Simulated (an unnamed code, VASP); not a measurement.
## Si3N4: VASP beside the unnamed code

One calculation is typed for both programs; each brings its own data sets. How far apart do they land? The cell is taken from a series of runs on this material, whose earlier steps may have relaxed, scaled, displaced or heated it; both programs get it as it stands.

Main program and level: unnamed code; plane waves, with VASP 6.6.1 beside it; PBE.

## 1. Set-up

Symmetry: I-43d, No. 220, cubic system. The conventional cell has a = 6.475 Å, b = 6.475 Å, c = 6.475 Å, α = 90.00°, β = 90.00°, γ = 90.00°. Nearest to Si lie 4 N at 1.75 Å. Nearest to N lie 3 Si at 1.75 Å. Farther neighbours and most contacts between anions are not listed.

As a file:

```xyz
14
Lattice="-3.2374 3.2374 3.2374 3.2374 -3.2374 3.2374 3.2374 3.2374 -3.2374" Properties=species:S:1:pos:R:3 pbc="T T T"
Si    2.4280    3.2374   -1.6187
Si   -1.6187    2.4280    3.2374
Si    0.8093    3.2374    1.6187
Si    1.6187    0.8093    3.2373
Si    3.2374   -1.6187    2.4280
Si    3.2374    1.6187    0.8093
N     1.8220    1.8220    1.8220
N     0.2033   -0.2033    3.0340
N     1.4154    4.6527   -1.4154
N     3.0340    0.2033   -0.2033
N    -1.4154    1.4154    4.6527
N     0.2033    0.2033    0.2033
N     4.6527   -1.4154    1.4154
N    -0.2033    3.0340    0.2033
```

## 2. The unnamed code: dielectric response, PBE

The unnamed code runs on its default PAW (the set named soft_2) files.

The response to a field tests empty states and converges slowly with the mesh.

input.yaml

```yaml
crystal:
  lattice:
    - [-3.23735, 3.23735, 3.23735]
    - [3.23735, -3.23735, 3.23735]
    - [3.23735, 3.23735, -3.23735]
  atoms:
    - { symbol: Si, position: [0.25, 0.125, 0.875] }
    - { symbol: Si, position: [0.875, 0.25, 0.125] }
    - { symbol: Si, position: [0.75, 0.375, 0.625] }
    - { symbol: Si, position: [0.625, 0.75, 0.375] }
    - { symbol: Si, position: [0.125, 0.875, 0.25] }
    - { symbol: Si, position: [0.375, 0.625, 0.75] }
    - { symbol: "N", position: [0.5628, 0.5628, 0.5628] }
    - { symbol: "N", position: [0.4372, 0.5, 0.0] }
    - { symbol: "N", position: [0.5, 0.0, 0.9372] }
    - { symbol: "N", position: [0.0, 0.4372, 0.5] }
    - { symbol: "N", position: [0.9372, 0.5, 0.0] }
    - { symbol: "N", position: [0.0628, 0.0628, 0.0628] }
    - { symbol: "N", position: [0.0, 0.9372, 0.5] }
    - { symbol: "N", position: [0.5, 0.0, 0.4372] }
kpoints:
  mp_grid: { grid: [6, 6, 6] }
hamiltonian:
  xc: pbe
scf:
  occupations: { method: fixed }
dielectric: {}
```

Numbers of over 12 decimals in the logs are rounded to 6 here.

What it wrote:

```text
GPUs: using 1 of 1 available (devices: 1).
Engine: dft, x86_64-unknown-linux-gnu
Pseudopotentials: kind: paw
Pseudopotential: Si, paw, valence charge 4, recommended cutoff 420 eV (normal), Si.paw
Pseudopotential: N, paw, valence charge 5, recommended cutoff 420 eV (normal), N.paw
Functional definition: PBE
  parameter kappa = 0.804
  parameter beta = 0.066725
  exchange = pbe_x(kappa = kappa, mu = beta*pi^2/3)
  correlation = pbe_c(beta = beta)
device memory: the entry about to start is reckoned to put 3.9 GiB on a device that reports 78.0 GiB free (of which the cap on the GPU budget leaves the run 24.0 GiB)
GPU FFT provider: cuFFT
GPU libraries: cuBLAS 13.8.1, cuFFT 12.4.0, cuSOLVER 12.3.2
Crystal: 14 atoms, lattice volume = 135.715 Å³
Basis set: ecut = 420 eV, 2659 PW (Γ), exchange–correlation on 80×80×80 points (8 copies of the dense FFT grid, shifted against one another)
Bands: 46, of which v1, the nominal top of the filled ones, is band 32 counted from 1 (31 counted from 0)
Symmetry: 24 space group operations
k-points: 46 of 216 (irreducible under 4 space group operations, time reversal used)
Non-local potential: Si, projectors of the file, l = 0: 2, l = 1: 2, l = 2: 2
Non-local potential: N, projectors of the file, l = 0: 2, l = 1: 2, l = 2: 1
PAW form: soft (Blöchl's): semilocal exchange-correlation on the pseudo side does not see the compensation charge
PAW one-centre angular grid: Si, 110 points (default); XC on 64 Gauss nodes
PAW one-centre angular grid: N, 110 points (default); XC on 64 Gauss nodes
Initial density: superposition of atomic densities (neutral atoms: chi_scale 0, normalization atom), corrected by the library's trained network
Initial wavefunctions: pseudopotential atomic-orbital guess
GPU buffer pool allocated for 64000 grid points (all kernels)
GPU transforms: local potential and band sums: pruned to the plane-wave sphere, on 40×40×40
Functional: x = pbe(κ = 0.804, μ = 0.219515), c = pbe(β = 0.066725)
SCF iter   1: F=—  HF=-6900.412810 eV  |F-HF|=—  |Δ(HF+E_count)|=         —  Δρ=2.54e-3  dr2=4.29e-3  ethr=1.77e-3  ⟨swp⟩=5.0  Hψ=8767  notcnv=0  defer=537
preconditioner: auto → Resta (q_TF=auto, 2.407 Å⁻¹)  ε∞=4.3  [insulator: Δε(μ)=4.054 eV  Ē_g=14.118 eV  n_scr=42 (ndim 8)  ℏωp=25.5 eV  f_vac=0.000  ε∞_Penn≈4.3]
SCF iter   2: F=—  HF=-6900.413301 eV  |F-HF|=—  |Δ(HF+E_count)|=   4.92e-4  Δρ=1.28e-3  dr2=8.32e-4  ethr=6.71e-6  ⟨swp⟩=2.1  Hψ=3764  notcnv=0  defer=548
SCF iter   3: F=—  HF=-6900.413762 eV  |F-HF|=—  |Δ(HF+E_count)|=   4.60e-4  Δρ=3.52e-4  dr2=8.10e-5  ethr=1.30e-6  ⟨swp⟩=3.0  Hψ=3316  notcnv=0  defer=548
SCF iter   4: F=—  HF=-6900.413837 eV  |F-HF|=—  |Δ(HF+E_count)|=   7.54e-5  Δρ=5.04e-5  dr2=1.52e-6  ethr=1.27e-7  ⟨swp⟩=2.0  Hψ=3138  notcnv=0  defer=512
SCF iter   5: F=—  HF=-6900.413676 eV  |F-HF|=—  |Δ(HF+E_count)|=   1.61e-4  Δρ=5.70e-6  dr2=3.46e-8  ethr=2.38e-9  ⟨swp⟩=2.5  Hψ=3218  notcnv=0  defer=413
SCF iter   6: F=—  HF=-6900.413676 eV  |F-HF|=—  |Δ(HF+E_count)|=   2.37e-8  Δρ=1.87e-6  dr2=3.62e-9  ethr=5.41e-11  ⟨swp⟩=2.5  Hψ=3275  notcnv=0  defer=413
SCF iter   7: F=-6900.413676 eV  HF=-6900.413676 eV  |F-HF|=4.09e-11  |Δ(HF+E_count)|=   3.65e-9  Δρ=2.17e-7  dr2=5.29e-11  ethr=1.00e-12  ⟨swp⟩=10.7  Hψ=10860  notcnv=0
SCF 1 converged in 7 iterations: F = -6900.413676 eV  dr2 = 5.29e-11
  greatest PAW one-centre occupation: 0.788 electrons in one spin orbital (limit 2), on the N atom at site 13 (counted from 0), in its partial waves of l = 0
the response reads at least the filled bands of the reference SCF and the lowest empty band at each k-point, and that SCF's band table does not vouch for those bands. The notice of the band table in this run's record says why
device memory: the entry about to start is reckoned to put 0.7 GiB on a device that reports 77.3 GiB free (of which the cap on the GPU budget leaves the run 23.9 GiB)
NSCF: frozen V_eff on 1 k-points
device memory: the entry about to start is reckoned to put 0.1 GiB (of the 0.2 GiB reckoned in all, the device holds 0.1 GiB already) on a device that reports 77.3 GiB free (of which the cap on the GPU budget leaves the run 23.9 GiB)
device memory: the entry about to start is reckoned to put 2.2 GiB (of the 2.2 GiB reckoned in all, the device holds 0.1 GiB already) on a device that reports 77.3 GiB free (of which the cap on the GPU budget leaves the run 23.9 GiB)
DFPT response loops at Γ: preconditioner auto → none (the input reference at scf.mixing.eps_inf says where Resta's filter doesn't serve); β = 0.50; Broyden in place of MSR1
SCF converged after 7 iterations
Free energy (F): -6900.413676 eV
Harris-Foulkes:  -6900.413676 eV  (|F-HF|=4.09e-11)
Internal energy: -6900.413676 eV  (E = F + TS)
E sigma→0 (E₀):  -6900.413676 eV
Fermi energy:    9.335483 eV
--- Per-component energies (eV) ---
  E_band       = 139.055094
  E_kinetic    = 1349.068070
  E_local      = -1753.228508  (includes V_loc(G=0)·N_el)
  E_nonlocal   = 508.329660
  E_hartree    = 559.909797
  E_xc         = -826.438195
  E_vxc        = -911.597925  (∫ρ·V_xc dr)
  E_paw        = -4099.752763  (= ΣΔE_a)
  E_vpaw       = -173.336773  (= ΣTr[D̂ρ^β])
  E_aug_tail   = 0.000836  (compensation charges beyond the density's cutoff)
  E_ewald      = -2638.302572
  E_smearing   = -0.000000  (= −TS)
  E_closure    = -0.000000  (closes the sum)
  Σ components = -6900.413676   (vs F -6900.413676, Δ=0.00e0)
--- Band table (eV; the first three rows and the last of 46) ---
  k-point 0: bands = [... 28 lower, 9.1737, 9.1737, 9.1737, 9.2698, 13.9742, 13.9742, 14.0009, 14.0036, ... 10 higher]
  k-point 1: bands = [... 28 lower, 8.8100, 9.0076, 9.2070, 9.2242, 13.4802, 13.6531, 14.2164, 14.4589, ... 10 higher]
  k-point 2: bands = [... 28 lower, 8.0058, 8.5347, 9.2795, 9.2839, 13.8120, 13.8948, 14.7373, 15.1997, ... 10 higher]
  k-point 45: bands = [... 28 lower, 7.4286, 7.4286, 8.1362, 8.1362, 14.7481, 14.7481, 14.7481, 14.7481, ... 10 higher]
--- Dielectric response (ions clamped): 1 representative field direction + reference, on 46 of 216 k-points (Σ response iterations 8) ---
  k mesh reduced under 4 symmetry operations, with k and −k counted as one. Each operation leaves every solved perturbation unchanged. A smaller set is not considered because the run solves the response to a homogeneous field
  ε∞ (high-frequency dielectric tensor):
        4.691230     0.000000     0.000000
       -0.000000     4.691230     0.000000
       -0.000000     0.000000     4.691230
  Born effective charges Z* (e; rows j = field, columns β = displacement):
    site 0:
         3.54040   -0.00000   -0.00000
        -0.00000    3.35373   -0.00588
         0.00000    0.00588    3.35373
    site 1:
         3.35373   -0.00000    0.00588
        -0.00000    3.54040   -0.00000
        -0.00588    0.00000    3.35373
    site 2:
         3.54040   -0.00000   -0.00000
        -0.00000    3.35373    0.00588
         0.00000   -0.00588    3.35373
    site 3:
         3.35373   -0.00000   -0.00588
        -0.00000    3.54040    0.00000
         0.00588    0.00000    3.35373
    site 4:
         3.35373   -0.00588   -0.00000
         0.00588    3.35373   -0.00000
         0.00000    0.00000    3.54040
    site 5:
         3.35373    0.00588   -0.00000
        -0.00588    3.35373   -0.00000
         0.00000    0.00000    3.54040
    site 6:
        -2.56197    0.37718    0.43039
         0.43039   -2.56197    0.37718
         0.37718    0.43039   -2.56197
    site 7:
[...]
site 8:
[...]
site 9:
[...]
site 10:
[...]
site 11:
[...]
0.37718   -2.56197    0.43039
         0.43039    0.37718   -2.56197
    site 12:
        -2.56197   -0.37718    0.43039
        -0.43039   -2.56197   -0.37718
         0.37718   -0.43039   -2.56197
    site 13:
        -2.56197    0.43039   -0.37718
         0.37718   -2.56197   -0.43039
        -0.43039   -0.37718   -2.56197
  Z* charge neutrality: 2.077e-5 e pre-enforcement
  k-mesh period / interband length: 33.6 Å / 1.42 Å = 23.75 at k = (0.0000, 0.0000, 0.0000), direct gap 4.704 eV — 14 or more, which is no proof of convergence
```

Run time: 17 s. Hardware: 1 × NVIDIA H100 80GB HBM3 (shared by up to 3 runs) with 3 threads of AMD EPYC 7R13 (Zen 3), shared host.

[end of part 1 of 3]

[Lines on the potential files, build, host, timing and source positions are cut from VASP's logs without a mark.]

[Logs are printed without paths, hosts, clocks, repeated set-up lines and the standing remarks that a program may print on its own settings, such as how far it seeks lower states.]

[Hosts, paths, dates, database ids (printed as entryN), source tags and the programs' standing remarks are cut or masked in the printed files.]

[VASP runs that did not converge can be left out without a line of their own.]
